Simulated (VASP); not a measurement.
# FeAs (Westerveldite) with PBEsol + U: from relaxation to properties, part 5 of 9

How well does PBEsol + U reproduce what experiment finds for FeAs (Westerveldite)? The cell is relaxed first, and properties follow on it. The start is a cell from a database of measured crystal structures.

VASP 6.6.1; PBEsol, DFT+U (Fe d 3 eV), spin-polarised from a ferromagnetic start; plane waves and PAW (Fe, As).

Still holding for the runs below: The magnetic state follows from one typed start and may not be the lowest. Experiment finds antiferromagnetic order in this phase (below 69.6 K, arxiv:1012.5311), so this ferromagnetic run describes another state. The k-mesh is coarse for a metal.

So far, moment of the cell, from the last line of the log (μB): step 2 (full relaxation (PBEsol + U)) 10.5; step 3 (second relaxation) 10.1; step 4 (density, ELF and potential (PBEsol + U)) 10.1. The relaxed cell has a, b, c = 5.786, 3.377, 5.971 Å (conventional setting).

The database entry behind the starting cell differs from later determinations by our own check (old inner coordinates), so it need not match the best structure at ambient conditions.

## 5. Bands along the symmetry lines (PBEsol + U)

Levels along the symmetry lines show where the bands peak and cross; KPOINTS_OPT computes them in the converged potential.

Contents of INCAR:

```
SYSTEM = FeAs
PREC = Accurate
ENCUT = 400
EDIFF = 1E-06
NELM = 100
ISMEAR = 0
SIGMA = 0.05
LREAL = .FALSE.
ALGO = Normal
GGA = PS
NBANDS = 57
ISPIN = 2
MAGMOM = 2.728 2.728 2.728 2.728 -0.107 -0.107 -0.107 -0.107
LDAU = .TRUE.
LDAUTYPE = 2
LDAUL = 2 -1
LDAUU = 3 0
LDAUJ = 0 0
LDAUPRINT = 1
LASPH = .TRUE.
LMAXMIX = 4
LORBIT = 11
LWAVE = .FALSE.
LCHARG = .FALSE.
KPAR = 4
```

Contents of POSCAR:

```
FeAs
1.0
    5.7857844362      0.0000000000      0.0000000000
    0.0000000000      3.3769213694      0.0000000000
    0.0000000000      0.0000000000      5.9710901298
Fe As
4 4
Direct
    0.9899898617      0.7500000000      0.1777621691
    0.0100101383      0.2500000000      0.8222378309
    0.5100101383      0.2500000000      0.6777621691
    0.4899898617      0.7500000000      0.3222378309
    0.8141077932      0.7500000000      0.5824691425
    0.1858922068      0.2500000000      0.4175308575
    0.6858922068      0.2500000000      0.0824691425
    0.3141077932      0.7500000000      0.9175308575
```

Contents of KPOINTS:

```
Automatic mesh
0
Gamma
4 6 4
0 0 0
```

Contents of KPOINTS_OPT:

```
Line mode
12
Line-mode
Reciprocal
  0.00000000   0.00000000   0.00000000 GAMMA
  0.00000000  -0.50000000   0.00000000 X

  0.00000000  -0.50000000   0.00000000 X
 -0.50000000  -0.50000000   0.00000000 S

 -0.50000000  -0.50000000   0.00000000 S
 -0.50000000   0.00000000   0.00000000 Y

 -0.50000000   0.00000000   0.00000000 Y
  0.00000000   0.00000000   0.00000000 GAMMA

  0.00000000   0.00000000   0.00000000 GAMMA
  0.00000000   0.00000000  -0.50000000 Z

  0.00000000   0.00000000  -0.50000000 Z
  0.00000000  -0.50000000  -0.50000000 U

  0.00000000  -0.50000000  -0.50000000 U
 -0.50000000  -0.50000000  -0.50000000 R

 -0.50000000  -0.50000000  -0.50000000 R
 -0.50000000   0.00000000  -0.50000000 T

 -0.50000000   0.00000000  -0.50000000 T
  0.00000000   0.00000000  -0.50000000 Z

 -0.50000000   0.00000000   0.00000000 Y
 -0.50000000   0.00000000  -0.50000000 T

  0.00000000  -0.50000000  -0.50000000 U
  0.00000000  -0.50000000   0.00000000 X

 -0.50000000  -0.50000000   0.00000000 S
 -0.50000000  -0.50000000  -0.50000000 R
```

The projector-augmented-wave data sets are Fe and As (PBE family, release 64).

Started as:

```
> mpirun -np 4 vasp_std
```

What it wrote:

```text
[... set-up lines as in an earlier step ...]
 entering main loop
       N       E                     dE             d eps       ncg     rms          rms(c)
DAV:   1     0.349883098903E+03    0.34988E+03   -0.16380E+04  8208   0.781E+02
DAV:   2    -0.154503030902E+02   -0.36533E+03   -0.33068E+03  8301   0.222E+02
DAV:   3    -0.507341875994E+02   -0.35284E+02   -0.32232E+02  9487   0.783E+01
DAV:   4    -0.517518897843E+02   -0.10177E+01   -0.10102E+01  9756   0.137E+01
DAV:   5    -0.517637092791E+02   -0.11819E-01   -0.11817E-01  9384   0.135E+00    0.273E+01
DAV:   6    -0.552138585528E+02   -0.34501E+01   -0.37219E+01 10185   0.797E+01    0.348E+01
DAV:   7    -0.469856518486E+02    0.82282E+01   -0.15720E+01 10196   0.531E+01    0.878E+00
DAV:   8    -0.473182772782E+02   -0.33263E+00   -0.12735E+00 11133   0.513E+00    0.538E+00
DAV:   9    -0.473058948768E+02    0.12382E-01   -0.28007E-01 10615   0.470E+00    0.183E+00
DAV:  10    -0.473295090622E+02   -0.23614E-01   -0.79890E-02 10621   0.154E+00    0.909E-01
DAV:  11    -0.473488352916E+02   -0.19326E-01   -0.45606E-02 10756   0.129E+00    0.546E-01
DAV:  12    -0.473548063005E+02   -0.59710E-02   -0.11312E-02 11131   0.589E-01    0.374E-01
DAV:  13    -0.473587373971E+02   -0.39311E-02   -0.10537E-02 12224   0.557E-01    0.190E-01
DAV:  14    -0.473595157289E+02   -0.77833E-03   -0.29557E-03 10754   0.279E-01    0.795E-02
DAV:  15    -0.473596685133E+02   -0.15278E-03   -0.23506E-04  9681   0.962E-02    0.499E-02
DAV:  16    -0.473597458667E+02   -0.77353E-04   -0.10452E-04 12639   0.481E-02    0.307E-02
DAV:  17    -0.473598082943E+02   -0.62428E-04   -0.16718E-04 12219   0.504E-02    0.224E-02
DAV:  18    -0.473598393198E+02   -0.31026E-04   -0.67792E-05 11388   0.307E-02    0.167E-02
DAV:  19    -0.473598720955E+02   -0.32776E-04   -0.11064E-04 10905   0.384E-02    0.137E-02
DAV:  20    -0.473598918886E+02   -0.19793E-04   -0.78490E-05 11697   0.342E-02    0.111E-02
DAV:  21    -0.473599051238E+02   -0.13235E-04   -0.60050E-05 10180   0.331E-02    0.917E-03
DAV:  22    -0.473599131482E+02   -0.80244E-05   -0.40839E-05 10868   0.285E-02    0.697E-03
DAV:  23    -0.473599180667E+02   -0.49185E-05   -0.26787E-05  9857   0.267E-02    0.461E-03
DAV:  24    -0.473599201305E+02   -0.20638E-05   -0.20482E-05  8958   0.215E-02    0.298E-03
DAV:  25    -0.473599210405E+02   -0.91010E-06   -0.56290E-06  6664   0.102E-02
   1 F= -.47359921E+02 E0= -.47356339E+02  d E =-.716359E-02  mag=    10.0952
 Start KPOINTS_OPT (optional k-point list driver)
k-point batch [1-36\144]
       N       E                     dE             ncg
DAV:   1     0.182342838080E+05   -0.23159E+05     8208
DAV:   2     0.542617102255E+04   -0.12808E+05     8339
DAV:   3     0.426341501755E+04   -0.11628E+04     9453
DAV:   4     0.423083318211E+04   -0.32582E+02     9784
DAV:   5     0.423047874641E+04   -0.35444E+00     9496
DAV:   6     0.423047260378E+04   -0.61426E-02     9841
DAV:   7     0.423047245277E+04   -0.15101E-03     9535
DAV:   8     0.423047244862E+04   -0.41472E-05     8045
DAV:   9     0.423047244824E+04   -0.38417E-06     5991
[...]
k-point batch [109-144\144]
       N       E                     dE             ncg
DAV:   1     0.183217121680E+05   -0.28770E+05     8208
DAV:   2     0.545734687113E+04   -0.12864E+05     8300
DAV:   3     0.427760771718E+04   -0.11797E+04     9496
DAV:   4     0.424466078571E+04   -0.32947E+02     9701
DAV:   5     0.424429862245E+04   -0.36216E+00     9439
DAV:   6     0.424429232511E+04   -0.62973E-02     9691
DAV:   7     0.424429217019E+04   -0.15491E-03     9487
DAV:   8     0.424429216587E+04   -0.43194E-05     8151
DAV:   9     0.424429216552E+04   -0.35306E-06     6111
```

Wall time 5.1 min (4 MPI ranks of AMD EPYC 9R14 (Zen 4), shared host); peak memory 2 GiB; 19 min of CPU time.

OUTCAR, selected parts (step 5):

```text
   k-points           NKPTS =     36   k-points in BZ     NKDIM =     36   number of bands    NBANDS=     57

   NELECT =      52.0000    total number of electrons

atom =   1  type =  1  l = 2

 onsite density matrix

spin component  1

  0.8746 -0.0090 -0.0000 -0.0000 -0.0000
 -0.0090  0.8993  0.0000  0.0000 -0.0000
 -0.0000  0.0000  0.9221  0.0139 -0.0032
 -0.0000  0.0000  0.0139  0.9042  0.0123
 -0.0000 -0.0000 -0.0032  0.0123  0.9297

spin component  2

  0.5959 -0.1511  0.0000 -0.0000 -0.0000
 -0.1511  0.5541  0.0000  0.0000 -0.0000
  0.0000  0.0000  0.2238 -0.0097 -0.0616
 -0.0000  0.0000 -0.0097  0.2429  0.0149
 -0.0000 -0.0000 -0.0616  0.0149  0.2074

 occupancies and eigenvectors

  o =  0.1532  v =  0.0000  0.0000  0.0000  0.0000  0.0000  0.0000 -0.0000 -0.6521  0.0556 -0.7561      0.0000  0.0000  0.0000  0.0000  0.0000  0.0000  0.0000  0.0000  0.0000  0.0000
  o =  0.2361  v =  0.0000  0.0000  0.0000  0.0000  0.0000  0.0000  0.0000  0.3218  0.9233 -0.2095      0.0000  0.0000  0.0000  0.0000  0.0000  0.0000  0.0000  0.0000  0.0000  0.0000
  o =  0.2848  v =  0.0000  0.0000  0.0000  0.0000  0.0000  0.0000 -0.0000 -0.6865  0.3799  0.6200      0.0000  0.0000  0.0000  0.0000  0.0000  0.0000  0.0000  0.0000  0.0000  0.0000
  o =  0.4225  v =  0.0000  0.0000  0.0000  0.0000  0.0000  0.6570  0.7539 -0.0000  0.0000  0.0000      0.0000  0.0000  0.0000  0.0000  0.0000  0.0000  0.0000  0.0000  0.0000  0.0000
  o =  0.7275  v =  0.0000  0.0000  0.0000  0.0000  0.0000 -0.7539  0.6570 -0.0000  0.0000  0.0000      0.0000  0.0000  0.0000  0.0000  0.0000  0.0000  0.0000  0.0000  0.0000  0.0000
  o =  0.8717  v = -0.9514 -0.3081 -0.0000 -0.0000 -0.0000  0.0000  0.0000  0.0000  0.0000  0.0000      0.0000  0.0000  0.0000  0.0000  0.0000  0.0000  0.0000  0.0000  0.0000  0.0000
  o =  0.8925  v =  0.0000  0.0000 -0.4308  0.8451 -0.3165  0.0000  0.0000  0.0000  0.0000  0.0000      0.0000  0.0000  0.0000  0.0000  0.0000  0.0000  0.0000  0.0000  0.0000  0.0000
  o =  0.9022  v =  0.3081 -0.9514 -0.0000 -0.0000 -0.0000  0.0000  0.0000  0.0000  0.0000  0.0000      0.0000  0.0000  0.0000  0.0000  0.0000  0.0000  0.0000  0.0000  0.0000  0.0000
  o =  0.9282  v =  0.0000  0.0000 -0.8604 -0.2787  0.4267  0.0000  0.0000  0.0000  0.0000  0.0000      0.0000  0.0000  0.0000  0.0000  0.0000  0.0000  0.0000  0.0000  0.0000  0.0000
  o =  0.9353  v =  0.0000 -0.0000  0.2724  0.4562  0.8472  0.0000  0.0000  0.0000  0.0000  0.0000      0.0000  0.0000  0.0000  0.0000  0.0000  0.0000  0.0000  0.0000  0.0000  0.0000

atom =   2  type =  1  l = 2

 onsite density matrix

spin component  1

  0.8746 -0.0090 -0.0000  0.0000  0.0000
 -0.0090  0.8993  0.0000  0.0000 -0.0000
 -0.0000  0.0000  0.9221  0.0139 -0.0032
  0.0000  0.0000  0.0139  0.9042  0.0123
  0.0000 -0.0000 -0.0032  0.0123  0.9297

spin component  2

  0.5959 -0.1511  0.0000 -0.0000 -0.0000
 -0.1511  0.5541  0.0000 -0.0000 -0.0000
  0.0000  0.0000  0.2238 -0.0097 -0.0616
 -0.0000 -0.0000 -0.0097  0.2429  0.0149
 -0.0000 -0.0000 -0.0616  0.0149  0.2074

 occupancies and eigenvectors

  o =  0.1532  v =  0.0000  0.0000  0.0000  0.0000  0.0000  0.0000 -0.0000 -0.6521  0.0556 -0.7561      0.0000  0.0000  0.0000  0.0000  0.0000  0.0000  0.0000  0.0000  0.0000  0.0000
  o =  0.2361  v =  0.0000  0.0000  0.0000  0.0000  0.0000  0.0000 -0.0000 -0.3218 -0.9233  0.2095      0.0000  0.0000  0.0000  0.0000  0.0000  0.0000  0.0000  0.0000  0.0000  0.0000
  o =  0.2848  v =  0.0000  0.0000  0.0000  0.0000  0.0000  0.0000 -0.0000 -0.6865  0.3799  0.6200      0.0000  0.0000  0.0000  0.0000  0.0000  0.0000  0.0000  0.0000  0.0000  0.0000
  o =  0.4225  v =  0.0000  0.0000  0.0000  0.0000  0.0000  0.6570  0.7539 -0.0000  0.0000  0.0000      0.0000  0.0000  0.0000  0.0000  0.0000  0.0000  0.0000  0.0000  0.0000  0.0000
  o =  0.7275  v =  0.0000  0.0000  0.0000  0.0000  0.0000 -0.7539  0.6570 -0.0000  0.0000  0.0000      0.0000  0.0000  0.0000  0.0000  0.0000  0.0000  0.0000  0.0000  0.0000  0.0000
[...]
onsite density matrix

spin component  1

  0.8746  0.0090  0.0000  0.0000  0.0000
  0.0090  0.8993 -0.0000 -0.0000  0.0000
  0.0000 -0.0000  0.9221 -0.0139 -0.0032
  0.0000 -0.0000 -0.0139  0.9042 -0.0123
  0.0000  0.0000 -0.0032 -0.0123  0.9297

spin component  2

  0.5959  0.1511  0.0000 -0.0000 -0.0000
  0.1511  0.5541 -0.0000 -0.0000 -0.0000
  0.0000 -0.0000  0.2238  0.0097 -0.0616
 -0.0000 -0.0000  0.0097  0.2429 -0.0149
 -0.0000 -0.0000 -0.0616 -0.0149  0.2074

 occupancies and eigenvectors

  o =  0.1532  v =  0.0000  0.0000  0.0000  0.0000  0.0000  0.0000  0.0000  0.6521  0.0556  0.7561      0.0000  0.0000  0.0000  0.0000  0.0000  0.0000  0.0000  0.0000  0.0000  0.0000
  o =  0.2361  v =  0.0000  0.0000  0.0000  0.0000  0.0000  0.0000 -0.0000  0.3218 -0.9233 -0.2095      0.0000  0.0000  0.0000  0.0000  0.0000  0.0000  0.0000  0.0000  0.0000  0.0000
  o =  0.2848  v =  0.0000  0.0000  0.0000  0.0000  0.0000  0.0000  0.0000 -0.6865 -0.3799  0.6200      0.0000  0.0000  0.0000  0.0000  0.0000  0.0000  0.0000  0.0000  0.0000  0.0000
  o =  0.4225  v =  0.0000  0.0000  0.0000  0.0000  0.0000 -0.6570  0.7539  0.0000 -0.0000 -0.0000      0.0000  0.0000  0.0000  0.0000  0.0000  0.0000  0.0000  0.0000  0.0000  0.0000
  o =  0.7275  v =  0.0000  0.0000  0.0000  0.0000  0.0000 -0.7539 -0.6570 -0.0000  0.0000  0.0000      0.0000  0.0000  0.0000  0.0000  0.0000  0.0000  0.0000  0.0000  0.0000  0.0000
  o =  0.8717  v = -0.9514  0.3081  0.0000  0.0000  0.0000  0.0000  0.0000  0.0000  0.0000  0.0000      0.0000  0.0000  0.0000  0.0000  0.0000  0.0000  0.0000  0.0000  0.0000  0.0000
  o =  0.8925  v =  0.0000  0.0000 -0.4308 -0.8451 -0.3165  0.0000  0.0000  0.0000  0.0000  0.0000      0.0000  0.0000  0.0000  0.0000  0.0000  0.0000  0.0000  0.0000  0.0000  0.0000
  o =  0.9022  v = -0.3081 -0.9514 -0.0000 -0.0000 -0.0000  0.0000  0.0000  0.0000  0.0000  0.0000      0.0000  0.0000  0.0000  0.0000  0.0000  0.0000  0.0000  0.0000  0.0000  0.0000
  o =  0.9282  v =  0.0000  0.0000  0.8604 -0.2787 -0.4267  0.0000  0.0000  0.0000  0.0000  0.0000      0.0000  0.0000  0.0000  0.0000  0.0000  0.0000  0.0000  0.0000  0.0000  0.0000
  o =  0.9353  v =  0.0000 -0.0000 -0.2724  0.4562 -0.8472  0.0000  0.0000  0.0000  0.0000  0.0000      0.0000  0.0000  0.0000  0.0000  0.0000  0.0000  0.0000  0.0000  0.0000  0.0000

 E-fermi :   6.8561

 spin component 1
 k-point     1 :       0.0000    0.0000    0.0000
  band No.  band energies     occupation
    ...
     26       3.9593      1.00000
     27       4.1365      1.00000
     28       4.8027      1.00000
     29       5.3512      1.00000
     30       5.7167      1.00000
     31       8.5876      0.00000
     32       8.8190      0.00000
     33       8.9960      0.00000
     34       9.2000      0.00000
     35       9.2749      0.00000
    ...

 k-point     2 :       0.2500    0.0000    0.0000
  band No.  band energies     occupation
    ...
     25       3.9442      1.00000
     26       3.9476      1.00000
     27       3.9679      1.00000
     28       5.5956      1.00000
     29       5.9598      1.00000
     30       6.8639      0.41360
     31       7.1633      0.00000
     32       8.4847      0.00000
     33       8.6693      0.00000
     34       9.0365      0.00000
    ...

  Total       -0.0215452     -0.0353671     -0.0167124      0.0000000      0.0000000      0.0000000
  in kB       -0.2958859     -0.4857061     -0.2295156      0.0000000      0.0000000      0.0000000
  external PRESSURE =      -0.3370359 kB  Pullay stress =       0.0000000 kB

 POSITION                                       TOTAL-FORCE (eV/Angst)
 -----------------------------------------------------------------------------------
      5.72787      2.53269      1.06143        -0.004440     -0.000000      0.003500
      0.05792      0.84423      4.90966         0.004440      0.000000     -0.003500
      2.95081      0.84423      4.04698         0.004440      0.000000      0.003500
      2.83498      2.53269      1.92411        -0.004440     -0.000000     -0.003500
      4.71025      2.53269      3.47798         0.000334      0.000000     -0.006707
      1.07553      0.84423      2.49311        -0.000334     -0.000000      0.006707
      3.96842      0.84423      0.49243        -0.000334     -0.000000     -0.006707
      1.81736      2.53269      5.47866         0.000334     -0.000000      0.006707
 -----------------------------------------------------------------------------------
    total drift:                               -0.000000      0.000000      0.000000

  FREE ENERGIE OF THE ION-ELECTRON SYSTEM (eV)
  ---------------------------------------------------
  free  energy   TOTEN  =       -47.3599210405 eV

  energy  without entropy=      -47.3527574489  energy(sigma->0) =      -47.35633924

[... 14 parts as in an earlier step ...]

[... 8 further parts left out ...]
```

Spin-orbit coupling is off here; it would split degenerate levels.

This step gave:

| Item | Value |
| --- | --- |
| SCF cycles | 25 |
| bands | 57 |
| pressure | -0.03370 GPa |

Spin up. The electronic bands at the labelled points (eV, zero at the Fermi level; # counts the bands kept):

```tsv
point	#23	#24	#25	#26	#27	#28	#29	#30
Γ	-2.72	-2.05	-1.50	-1.14	1.73	1.96	2.14	2.34
0.55 of the way	-2.29	-2.23	-1.49	-1.12	-1.07	-0.49	-0.06	1.73
X	-2.73	-2.73	-2.28	-2.28	-0.50	-0.50	0.27	0.27
0.55 of the way	-2.87	-2.87	-1.84	-1.84	-0.91	-0.91	0.67	0.67
S	-3.08	-3.08	-1.27	-1.27	-1.27	-1.27	1.83	1.83
0.55 of the way	-2.16	-2.16	-1.25	-1.25	0.11	0.11	1.21	1.21
Y	-1.83	-1.83	0.36	0.36	0.39	0.39	1.73	1.73
0.45 of the way	-2.86	-1.14	-0.80	0.11	0.17	1.55	1.71	2.18
Γ	-2.72	-2.05	-1.50	-1.14	1.73	1.96	2.14	2.34
0.45 of the way	-2.94	-1.53	-1.03	-0.94	1.29	1.36	1.68	1.90
Z	-2.15	-2.15	-0.14	-0.14	0.10	0.10	1.92	1.92
0.45 of the way	-2.16	-2.16	-1.38	-1.38	0.38	0.38	1.37	1.37
U	-2.98	-2.98	-1.44	-1.44	-1.43	-1.43	1.04	1.04
0.55 of the way	-3.09	-3.09	-0.76	-0.76	-0.30	-0.30	1.16	1.16
R	-3.18	-3.18	0.35	0.35	0.35	0.35	1.03	1.03
0.45 of the way	-1.96	-1.96	-1.37	-1.37	-0.72	-0.72	1.35	1.35
T	-1.73	-1.73	0.10	0.10	0.37	0.37	1.14	1.14
0.45 of the way	-2.22	-2.22	-0.15	-0.15	0.51	0.51	1.50	1.50
Z	-2.15	-2.15	-0.14	-0.14	0.10	0.10	1.92	1.92
jump to Y	-1.83	-1.83	0.36	0.36	0.39	0.39	1.73	1.73
0.45 of the way	-1.71	-1.71	-0.04	-0.04	0.62	0.62	1.57	1.57
T	-1.73	-1.73	0.10	0.10	0.37	0.37	1.14	1.14
jump to U	-2.98	-2.98	-1.44	-1.44	-1.43	-1.43	1.04	1.04
0.45 of the way	-2.86	-2.86	-2.07	-2.07	-0.98	-0.98	0.79	0.79
X	-2.73	-2.73	-2.28	-2.28	-0.50	-0.50	0.27	0.27
jump to S	-3.08	-3.08	-1.27	-1.27	-1.27	-1.27	1.83	1.83
```

Of the projections kept (Fe, As), the largest for each band there; the rest of the weight can lie on other orbitals:

```tsv
point	#23	#24	#25	#26	#27	#28	#29	#30
Γ	Fe 0.83	Fe 0.80	As 0.70	Fe 0.74	As 0.75	As 0.68	As 0.65	As 0.77
X	Fe 0.83	Fe 0.83	Fe 0.86	Fe 0.86	Fe 0.57	Fe 0.57	Fe 0.62	Fe 0.62
S	Fe 0.92	Fe 0.92	Fe 0.77	Fe 0.77	Fe 0.77	Fe 0.77	Fe 0.53	Fe 0.53
Y	Fe 0.67	Fe 0.67	As 0.58	As 0.58	As 0.55	As 0.55	As 0.59	As 0.59
Γ	Fe 0.83	Fe 0.80	As 0.70	Fe 0.74	As 0.75	As 0.68	As 0.65	As 0.77
Z	Fe 0.75	Fe 0.75	As 0.57	As 0.57	As 0.55	As 0.55	As 0.58	As 0.58
```

Spin down. The electronic bands at the labelled points (eV, zero at the Fermi level; # counts the bands kept):

```tsv
point	#14	#15	#16	#17	#18	#19	#20	#21
Γ	-0.99	-0.85	-0.16	-0.05	0.00	0.05	0.27	0.80
0.55 of the way	-1.00	-0.76	-0.73	-0.14	0.16	0.41	0.97	1.18
X	-1.47	-0.99	-0.99	-0.10	-0.10	0.61	0.61	1.57
0.55 of the way	-1.43	-1.22	-1.22	0.41	0.41	0.75	0.75	1.61
S	-1.37	-1.37	-1.37	0.79	0.79	0.79	0.79	1.63
0.55 of the way	-1.18	-1.00	-1.00	0.18	0.18	0.95	0.95	1.10
Y	-1.08	-0.51	-0.51	0.02	0.02	0.40	0.40	1.07
0.45 of the way	-0.83	-0.79	-0.32	-0.09	0.02	0.26	0.50	0.74
Γ	-0.99	-0.85	-0.16	-0.05	0.00	0.05	0.27	0.80
0.45 of the way	-0.97	-0.88	-0.15	-0.09	-0.09	-0.05	0.45	0.48
Z	-1.15	-0.77	-0.77	-0.16	-0.16	0.05	0.05	0.92
0.45 of the way	-1.29	-0.86	-0.86	-0.09	-0.09	0.69	0.69	1.20
U	-1.39	-1.19	-1.19	0.12	0.12	0.52	0.52	1.50
0.55 of the way	-1.46	-1.29	-1.29	0.42	0.42	0.63	0.63	1.55
R	-1.40	-1.40	-1.40	0.71	0.71	0.71	0.71	1.64
0.45 of the way	-1.53	-1.19	-1.19	0.08	0.08	0.93	0.93	1.16
T	-1.24	-0.57	-0.57	-0.35	-0.35	0.35	0.35	1.00
0.45 of the way	-1.28	-0.53	-0.53	-0.26	-0.26	0.22	0.22	0.96
Z	-1.15	-0.77	-0.77	-0.16	-0.16	0.05	0.05	0.92
jump to Y	-1.08	-0.51	-0.51	0.02	0.02	0.40	0.40	1.07
0.45 of the way	-1.15	-0.55	-0.55	-0.15	-0.15	0.41	0.41	1.07
T	-1.24	-0.57	-0.57	-0.35	-0.35	0.35	0.35	1.00
jump to U	-1.39	-1.19	-1.19	0.12	0.12	0.52	0.52	1.50
0.45 of the way	-1.48	-1.04	-1.04	0.03	0.03	0.55	0.55	1.48
X	-1.47	-0.99	-0.99	-0.10	-0.10	0.61	0.61	1.57
jump to S	-1.37	-1.37	-1.37	0.79	0.79	0.79	0.79	1.63
```

Of the projections kept (Fe, As), the largest for each band there; the rest of the weight can lie on other orbitals:

```tsv
point	#14	#15	#16	#17	#18	#19	#20	#21
Γ	Fe 0.91	Fe 0.79	Fe 0.97	Fe 0.99	Fe 0.97	Fe 0.95	Fe 0.84	Fe 0.97
X	Fe 0.87	Fe 0.92	Fe 0.92	Fe 0.95	Fe 0.95	Fe 0.97	Fe 0.97	Fe 0.96
S	Fe 0.96	Fe 0.96	Fe 0.96	Fe 0.97	Fe 0.97	Fe 0.97	Fe 0.97	Fe 0.97
Y	Fe 0.92	Fe 0.94	Fe 0.94	Fe 0.96	Fe 0.96	Fe 0.92	Fe 0.92	Fe 0.90
Γ	Fe 0.91	Fe 0.79	Fe 0.97	Fe 0.99	Fe 0.97	Fe 0.95	Fe 0.84	Fe 0.97
Z	Fe 0.67	Fe 0.92	Fe 0.92	Fe 0.98	Fe 0.98	Fe 0.89	Fe 0.89	Fe 0.97
```

There is no gap at this level.

(Part 5 of 9 ends here.)

[Lines on the potential files, build, host, timing and source positions are cut from VASP's logs without a mark.]

[Logs are printed without paths, hosts, clocks, repeated set-up lines and the standing remarks that a program may print on its own settings, such as how far it seeks lower states.]

[Hosts, paths, dates, database ids (printed as entryN), source tags and the programs' standing remarks are cut or masked in the printed files.]

[A measured line is paired with the nearest computed mode of its activity, which favours agreement.]

[In band tables of VASP the shares of atoms and orbitals are scaled to a sum of 1 inside the atoms' spheres.]
